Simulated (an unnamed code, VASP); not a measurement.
# GeS: VASP beside the unnamed code

Aim: how closely do two programs agree when they are given the same cell, functional and k mesh? Of the first pair: The structure shown is the start of the unnamed-code relaxation below; VASP solves that cell, so the two are compared at the walk's first step.

Calculated with the unnamed code; plane waves, with VASP 6.6.1 beside it; PBE.

### 1. The structure

The cell holds 4 atoms: 2 Ge and 2 S. Its edges and angles: a = 4.299 Å, b = 3.646 Å, c = 29.162 Å, α = 90.0°, β = 90.0°, γ = 90.0°. It derives from GeS. As first built, before any earlier steps moved the atoms or strained the cell (in the runner's words): one layer cut from layered GeS (space group Pnma). Vacuum lies along c. The height across the vacuum is the one that the program set for its solve, not the one typed.

### 2. The unnamed code: relaxation, PBE

The unnamed code runs on its default PAW (the set named soft_2) files.

The two programs are compared at the cell with which this relaxation starts, whose forces are those of its first step.

Input file input.yaml:

```yaml
crystal:
  lattice:
    - [4.299, 0.0, 0.0]
    - [0.0, 3.646, 0.0]
    - [0.0, 0.0, 18.6810398]
  atoms:
    - { symbol: Ge, position: [0.0, 0.0, 0.57175831] }
    - { symbol: Ge, position: [0.5, 0.5, 0.42824169] }
    - { symbol: S, position: [0.13, 0.0, 0.44417551] }
    - { symbol: S, position: [0.63, 0.5, 0.55582449] }
  periodic: [true, true, false]
kpoints:
  mp_grid: { grid: [6, 7, 1] }
scf:
  occupations: { method: fermi_dirac, width: 0.05 }
hamiltonian:
  xc: pbe
  pseudopotentials: { kind: paw }
output:
  forces: true
  stress: true
relax:
  f_tol: 0.02
  max_steps: 50
  cell: {}
```

Run with:

```
$ dft run input.yaml --threads 4 --pin off --max-ram 8192MiB --backend cpu --events-out ev --progress --plain --runs-dir out
```

Numbers of over 12 decimals in the logs are rounded to 6 here.

What it wrote:

```text
Warning: crystal.periodic: the lattice vector that does not repeat stood 0.000° off the slab's normal, 18.681 Å along it as the deck builds it. The run solves the slab on a vector along the normal, 29.162 Å long, with every atom where it was (on the deck's vector they left 16.00 Å outside them, and the widest stretch free of ions among them is 2.09 Å). A fractional position that the run reports is one of the run's ce [...]
crystal.periodic: the lattice vector that does not repeat stood 0.000° off the slab's normal, 18.681 Å along it as the deck builds it. The run solves the slab on a vector along the normal, 29.162 Å long, with every atom where it was (on the deck's vector they left 16.00 Å outside them, and the widest stretch free of ions among them is 2.09 Å). A fractional position that the run reports is one of the run's cell, which [...]
Engine: dft, x86_64-unknown-linux-gnu
Pseudopotentials: kind: paw
Pseudopotential: Ge, paw, valence charge 14, recommended cutoff 420 eV (normal), Ge.paw
Pseudopotential: S, paw, valence charge 6, recommended cutoff 420 eV (normal), S.paw
Functional definition: PBE
  parameter kappa = 0.804
  parameter beta = 0.066725
  exchange = pbe_x(kappa = kappa, mu = beta*pi^2/3)
  correlation = pbe_c(beta = beta)
Crystal: 4 atoms, lattice volume = 457.091 Å³
Basis set: ecut = 420 eV, 8971 PW (Γ), exchange–correlation on 60×50×400 points (8 copies of the dense FFT grid, shifted against one another)
Bands: 24, of which v1, the nominal top of the filled ones, is band 20 counted from 1 (19 counted from 0)
Symmetry: 4 space group operations
Space group: Pmn21 (ITA 31), of the structure as read, at distance tolerance 7.7e-5 Å
k-points: 16 of 42 (time reversal used)
Non-local potential: Ge, projectors of the file, l = 0: 2, l = 1: 2, l = 2: 3, l = 3: 1
Non-local potential: S, projectors of the file, l = 0: 2, l = 1: 2, l = 2: 2
PAW form: soft (Blöchl's): semilocal exchange-correlation on the pseudo side does not see the compensation charge
PAW one-centre angular grid: Ge, 590 points (default); XC on 64 Gauss nodes
PAW one-centre angular grid: S, 110 points (default); XC on 64 Gauss nodes
Initial density: superposition of atomic densities (neutral atoms: chi_scale 0, normalization atom), corrected by the library's trained network
Initial wavefunctions: pseudopotential atomic-orbital guess
Functional: x = pbe(κ = 0.804, μ = 0.219515), c = pbe(β = 0.066725)
SCF iter   1: F=—  HF=-10395.002983 eV  |F-HF|=—  |Δ(HF+E_count)|=         —  Δρ=9.89e-4  dr2=7.10e-3  ethr=1.77e-3  ⟨swp⟩=9.4  Hψ=2236  notcnv=0
preconditioner: auto → Resta (q_TF=auto, 1.818 Å⁻¹)  ε∞=1.8  [insulator: Δε(μ)=1.468 eV  Ē_g=8.692 eV  σ=0.050 eV  W_gap=1.00  n_scr=48 (ndim 8)  ℏωp=7.8 eV  f_vac=0.770  D(μ)=0.00/eV (n_scr^D=0)  ε∞_Penn≈1.8  vacuum switching on, ρ_ref=5.5e-3 e/Å³]
[...]
SCF iter   5: F=—  HF=-10395.035116 eV  |F-HF|=—  |Δ(HF+E_count)|=   5.48e-8  Δρ=1.59e-6  dr2=8.74e-9  ethr=4.50e-10  ⟨swp⟩=2.7  Hψ=643  notcnv=0
SCF iter   6: F=-10395.035116 eV  HF=-10395.035116 eV  |F-HF|=1.12e-9  |Δ(HF+E_count)|=   7.93e-9  Δρ=3.49e-7  dr2=4.62e-10  ethr=1.51e-11  ⟨swp⟩=6.1  Hψ=1668  notcnv=0
SCF 5 converged in 6 iterations: F = -10395.035116 eV  dr2 = 4.62e-10
relax step   5: F+E_penalty+E_count = -10395.03511577 eV  Δ(F+E_penalty+E_count) = -2.988e-4 eV  max|allowed force component| = 2.955e-2 eV/Å  Δτ_max = 0.0054 Å  P = -0.047 N/m  Ω = 476.261 Å³  energy of the carried Pulay correction = -4.132e-4 eV  fix = [c, alpha, beta]  reactions: c -0.000 N/m  (6 SCF iters, dr2 threshold 6.04e-9 eV, accepted)
[...]
relax step   6: F+E_penalty+E_count = -10395.03559881 eV  Δ(F+E_penalty+E_count) = -4.830e-4 eV  max|allowed force component| = 2.492e-3 eV/Å  Δτ_max = 0.0094 Å  P = +0.011 N/m  Ω = 477.757 Å³  energy of the carried Pulay correction = -4.448e-4 eV  fix = [c, alpha, beta]  reactions: c -0.000 N/m  (5 SCF iters, dr2 threshold 5.46e-8 eV, accepted)
[...]
relax step   7: F+E_penalty+E_count = -10395.03574325 eV  Δ(F+E_penalty+E_count) = -1.444e-4 eV  max|allowed force component| = 3.193e-3 eV/Å  Δτ_max = 0.0089 Å  P = +0.014 N/m  Ω = 479.799 Å³  energy of the carried Pulay correction = -4.877e-4 eV  fix = [c, alpha, beta]  reactions: c +0.000 N/m  (8 SCF iters, accepted)
[...]
relax step   8: F+E_penalty+E_count = -10395.03642805 eV  Δ(F+E_penalty+E_count) = -6.848e-4 eV  max|allowed force component| = 3.145e-3 eV/Å  Δτ_max = 0.0000 Å  P = +0.021 N/m  Ω = 479.799 Å³  fix = [c, alpha, beta]  reactions: c +0.000 N/m  stress off target by 2.73e-2 N/m on what of the cell is left free  SCF on the basis re-selected at this cell (its energy is not comparable with the rows above)  (7 SCF iters)
basis re-selected at this cell: Δ(F+E_penalty+E_count) = -6.848e-4 eV, ΔP = +0.007 N/m vs the last step (what re-selecting the basis moved, of the pressure what is left beyond the Pulay correction that the steps carried, after the strain that the cell walked since its last selection, with what the two solves' SCF thresholds leave and, on support functions, any second-order correction that the steps lacked; it is no measure of the basis error at this ecutwfc). The dense FFT grid was sized anew with the basis: this SCF ran on 32×25×200 points, the steps before it on 30×25×200, so part of this shift can come from that change (see relax.cell in the input reference). [rest of the remark cut]
SCF converged after 7 iterations
Free energy (F): -10395.036428 eV
Harris-Foulkes:  -10395.036428 eV  (|F-HF|=7.71e-10)
Internal energy: -10395.036428 eV  (E = F + TS)
E sigma→0 (E₀):  -10395.036428 eV
Fermi energy:    -4.224127 eV
--- Per-component energies (eV) ---
  E_band       = -791.693556
  E_kinetic    = 430.402513
  E_local      = -56271.018475  (includes V_loc(G=0)·N_el)
  E_nonlocal   = 885.667254
  E_hartree    = 27540.957405
  E_xc         = -343.478060
  E_vxc        = -300.942199  (∫ρ·V_xc dr)
  E_paw        = -5230.559315  (= ΣΔE_a)
  E_vpaw       = -617.717815  (= ΣTr[D̂ρ^β])
  E_aug_tail   = 0.000636  (compensation charges beyond the density's cutoff)
  E_ewald      = 22592.991613
  E_smearing   = -0.000000  (= −TS)
  E_closure    = 0.000000  (closes the sum)
  Σ components = -10395.036428   (vs F -10395.036428, Δ=0.00e0)
--- Forces (eV/Å), atoms counted from 1 ---
  atom   1  Ge     0.00314499     0.00000000     0.00109706
  atom   2  Ge     0.00314499     0.00000000    -0.00109706
  atom   3  S     -0.00314549    -0.00000000     0.00035581
  atom   4  S     -0.00314549    -0.00000000    -0.00035581
  max |Σ_I F_I| component: 1.00e-6 eV/Å
--- 2D stress c σ (N/m, compression-positive) ---
        0.027289       0.000000      -0.000000
        0.000000       0.013839      -0.000000
       -0.000000      -0.000000       0.000000
  P = ½ c Tr σ = 0.0206 N/m
--- Relaxed structure (7 steps of the walk, 7 accepted, 1 SCFs on fresh bases) ---
  F+E_penalty+E_count = -10395.03642805 eV   max|allowed force component| = 3.145e-3 eV/Å   (the final SCF, on the basis selected at the relaxed cell)
  cell:  # Å, volume = 479.7985 Å³
    - [4.517240, 0, 0]
    - [0, 3.642229, 0]
    - [0, 0, 29.162079]
  atoms:
    - { symbol: Ge, position: [-0.00344046, -8.570221657519974e-19, 0.364334] }
    - { symbol: Ge, position: [0.496560, 0.500000, 0.276259] }
    - { symbol: S, position: [0.133440, -2.5359497906602857e-19, 0.283965] }
    - { symbol: S, position: [0.633440, 0.500000, 0.356629] }
```

It took 21 s on 4 threads of Intel Xeon Platinum 8488C (Sapphire Rapids), shared host; peak memory 0.76 GiB.

The column dr2 measures how far the density is from self-consistency, as an energy; F and HF (Harris–Foulkes) agree once it is small.

### 3. VASP: single point, PBE, start cell, pair 1

The same cell, functional, mesh and smearing now go to VASP, with its own data sets.

Lines of VASP's logs that name or quote its potential files are left out.

Input file INCAR:

```
SYSTEM = GeS
PREC = Accurate
ENCUT = 410
EDIFF = 1E-06
NELM = 120
ISMEAR = -1
SIGMA = 0.05
LREAL = .FALSE.
ALGO = Normal
GGA = PE
NBANDS = 26
LORBIT = 11
LWAVE = .FALSE.
LCHARG = .FALSE.
ISIF = 2
LDIPOL = .TRUE.
IDIPOL = 3
DIPOL = 0.5 0.5 0.32
LVHAR = .TRUE.
LASPH = .TRUE.
GGA_COMPAT = .FALSE.
EFERMI = MIDGAP
NELMDL = -8
KPAR = 2
```

Input file POSCAR:

```
GeS
1.0
    4.2990000000      0.0000000000      0.0000000000
    0.0000000000      3.6460000000      0.0000000000
    0.0000000000      0.0000000000     29.1620790000
Ge S
2 2
Direct
    0.0000000000      0.0000000000      0.3662646960
    0.5000000000      0.5000000000      0.2743288639
    0.1300000000      0.0000000000      0.2845359551
    0.6300000000      0.5000000000      0.3560575705
```

Input file KPOINTS:

```
Automatic mesh
0
Gamma
6 7 1
0 0 0
```

PAW data sets: Ge_d and S (PBE family, release 64).

Run with:

```
$ mpirun -np 2 vasp_std
```

What it wrote:

```text
[banner, memory and clock lines left out]
running    2 mpi-ranks, on    1 nodes
 distrk:  each k-point on    1 cores,    2 groups
 distr:  one band on    1 cores,    1 groups

 POSCAR found type information on POSCAR GeS
 POSCAR found :  2 types and       4 ions
 LDA part: xc-table for (Slater+PW92), standard interpolation
 POSCAR, INCAR and KPOINTS ok, starting setup
 FFT: planning ... GRIDC
 FFT: planning ... GRID_SOFT
 FFT: planning ... GRID
 WAVECAR not read
 entering main loop
       N       E                     dE             d eps       ncg     rms          rms(c)
DAV:   1     0.275804210570E+03    0.27580E+03   -0.16675E+04   960   0.131E+03
DAV:   2     0.255014943791E+02   -0.25030E+03   -0.24556E+03  1106   0.276E+02
DAV:   3    -0.171160332471E+02   -0.42618E+02   -0.42111E+02  1268   0.129E+02
DAV:   4    -0.186259104597E+02   -0.15099E+01   -0.15041E+01  1038   0.306E+01
DAV:   5    -0.186769294948E+02   -0.51019E-01   -0.50902E-01  1276   0.547E+00
DAV:   6    -0.186780026399E+02   -0.10731E-02   -0.10728E-02  1278   0.649E-01
DAV:   7    -0.186780380047E+02   -0.35365E-04   -0.35365E-04  1294   0.105E-01
DAV:   8    -0.186780395109E+02   -0.15062E-05   -0.15062E-05  1306   0.213E-02    0.888E+00
DAV:   9    -0.181895104292E+02    0.48853E+00   -0.14137E+00  1130   0.635E+00    0.597E+00
DAV:  10    -0.181727050569E+02    0.16805E-01   -0.37710E-01  1118   0.291E+00    0.118E+00
DAV:  11    -0.181606513864E+02    0.12054E-01   -0.66244E-02  1088   0.170E+00    0.287E-01
DAV:  12    -0.181582371565E+02    0.24142E-02   -0.82761E-03  1048   0.661E-01    0.127E-01
DAV:  13    -0.181579863260E+02    0.25083E-03   -0.54019E-04  1198   0.139E-01    0.630E-02
DAV:  14    -0.181573244434E+02    0.66188E-03   -0.65179E-04  1106   0.911E-02    0.261E-02
[...]
DAV:  19    -0.181580806474E+02   -0.49536E-04   -0.16443E-06   858   0.631E-03    0.294E-03
DAV:  20    -0.181581730121E+02   -0.92365E-04   -0.43149E-06   802   0.709E-03    0.277E-03
DAV:  21    -0.181581949980E+02   -0.21986E-04   -0.84401E-07   762   0.361E-03    0.197E-03
DAV:  22    -0.181582184494E+02   -0.23451E-04   -0.11178E-06   752   0.422E-03    0.178E-03
DAV:  23    -0.181582272745E+02   -0.88251E-05   -0.29403E-07   772   0.214E-03    0.119E-03
DAV:  24    -0.181582333976E+02   -0.61231E-05   -0.23022E-07   750   0.207E-03    0.699E-04
DAV:  25    -0.181582359401E+02   -0.25425E-05   -0.48057E-08   762   0.110E-03    0.370E-04
DAV:  26    -0.181582368824E+02   -0.94224E-06   -0.17575E-08   704   0.865E-04
   1 F= -.18158237E+02 E0= -.18158237E+02  d E =-.471688E-07
```

(Continued in part 2 of 2.)

[Lines on the potential files, build, host, timing and source positions are cut from VASP's logs without a mark.]

[Logs are printed without paths, hosts, clocks, repeated set-up lines and the standing remarks that a program may print on its own settings, such as how far it seeks lower states.]

[Hosts, paths, dates, database ids (printed as entryN), source tags and the programs' standing remarks are cut or masked in the printed files.]

[VASP runs that did not converge can be left out without a line of their own.]
